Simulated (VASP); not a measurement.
# Cr: elastic tensor

Cr, Im-3m (no. 229), 1 atom in the cell. LDA, elastic tensor by finite differences; PAW potentials Cr_pv (LDA set).

Geometry: relaxed with this functional.

## Input

INCAR:
```
ALGO = Normal
EDIFF = 1E-7
ENCUT = 580
GGA = CA
IBRION = 6
ISIF = 3
ISMEAR = 1
ISPIN = 2
KPAR = 2
LASPH = True
LCHARG = False
LMAXMIX = 4
LORBIT = 11
LREAL = False
LWAVE = False
MAGMOM = 3
NELM = 120
NFREE = 2
NSW = 1
POTIM = 0.015
PREC = Accurate
SIGMA = 0.2
```

KPOINTS:
```
Automatic mesh
0
Gamma
  30 30 30
  0 0 0
```

POSCAR:
```
Cr
1.0
   -1.3936524769      1.3936524769      1.3936524769
    1.3936524769     -1.3936524769      1.3936524769
    1.3936524769      1.3936524769     -1.3936524769
Cr
1
Direct
    0.0000000000      0.0000000000      0.0000000000
```

Commands:
```
cat potpaw_LDA.64/Cr_pv/POTCAR > POTCAR
mpirun -np 2 vasp_std > vasp.out
```

## Result

- Bulk modulus (GPa): 303.4
- Shear modulus (GPa): 134.2
- Lowest eigenvalue of the elastic tensor (GPa): 101.9
- Young's modulus (GPa): 350.9
- Poisson's ratio: 0.307

Elastic tensor (GPa):

|  | xx | yy | zz | yz | xz | xy |
|---|---|---|---|---|---|---|
| xx | 571.0 | 169.6 | 169.6 | 0.0 | 0.0 | 0.0 |
| yy | 169.6 | 571.0 | 169.6 | 0.0 | 0.0 | -0.0 |
| zz | 169.6 | 169.6 | 571.0 | 0.0 | 0.0 | -0.0 |
| yz | 0.0 | 0.0 | 0.0 | 101.9 | 0.0 | -0.0 |
| xz | 0.0 | 0.0 | 0.0 | 0.0 | 101.9 | 0.0 |
| xy | 0.0 | -0.0 | -0.0 | -0.0 | 0.0 | 101.9 |

Limits: smearing widths are judged against 0.2 eV, not against zero width; the cell was relaxed beforehand at a higher cutoff and on a dense mesh; whether these settings would do for relaxing it wasn't tried.

VASP 6.6.1 took 2359 s on 2 cores (Intel Xeon 6975P-C (Granite Rapids)), a shared host.
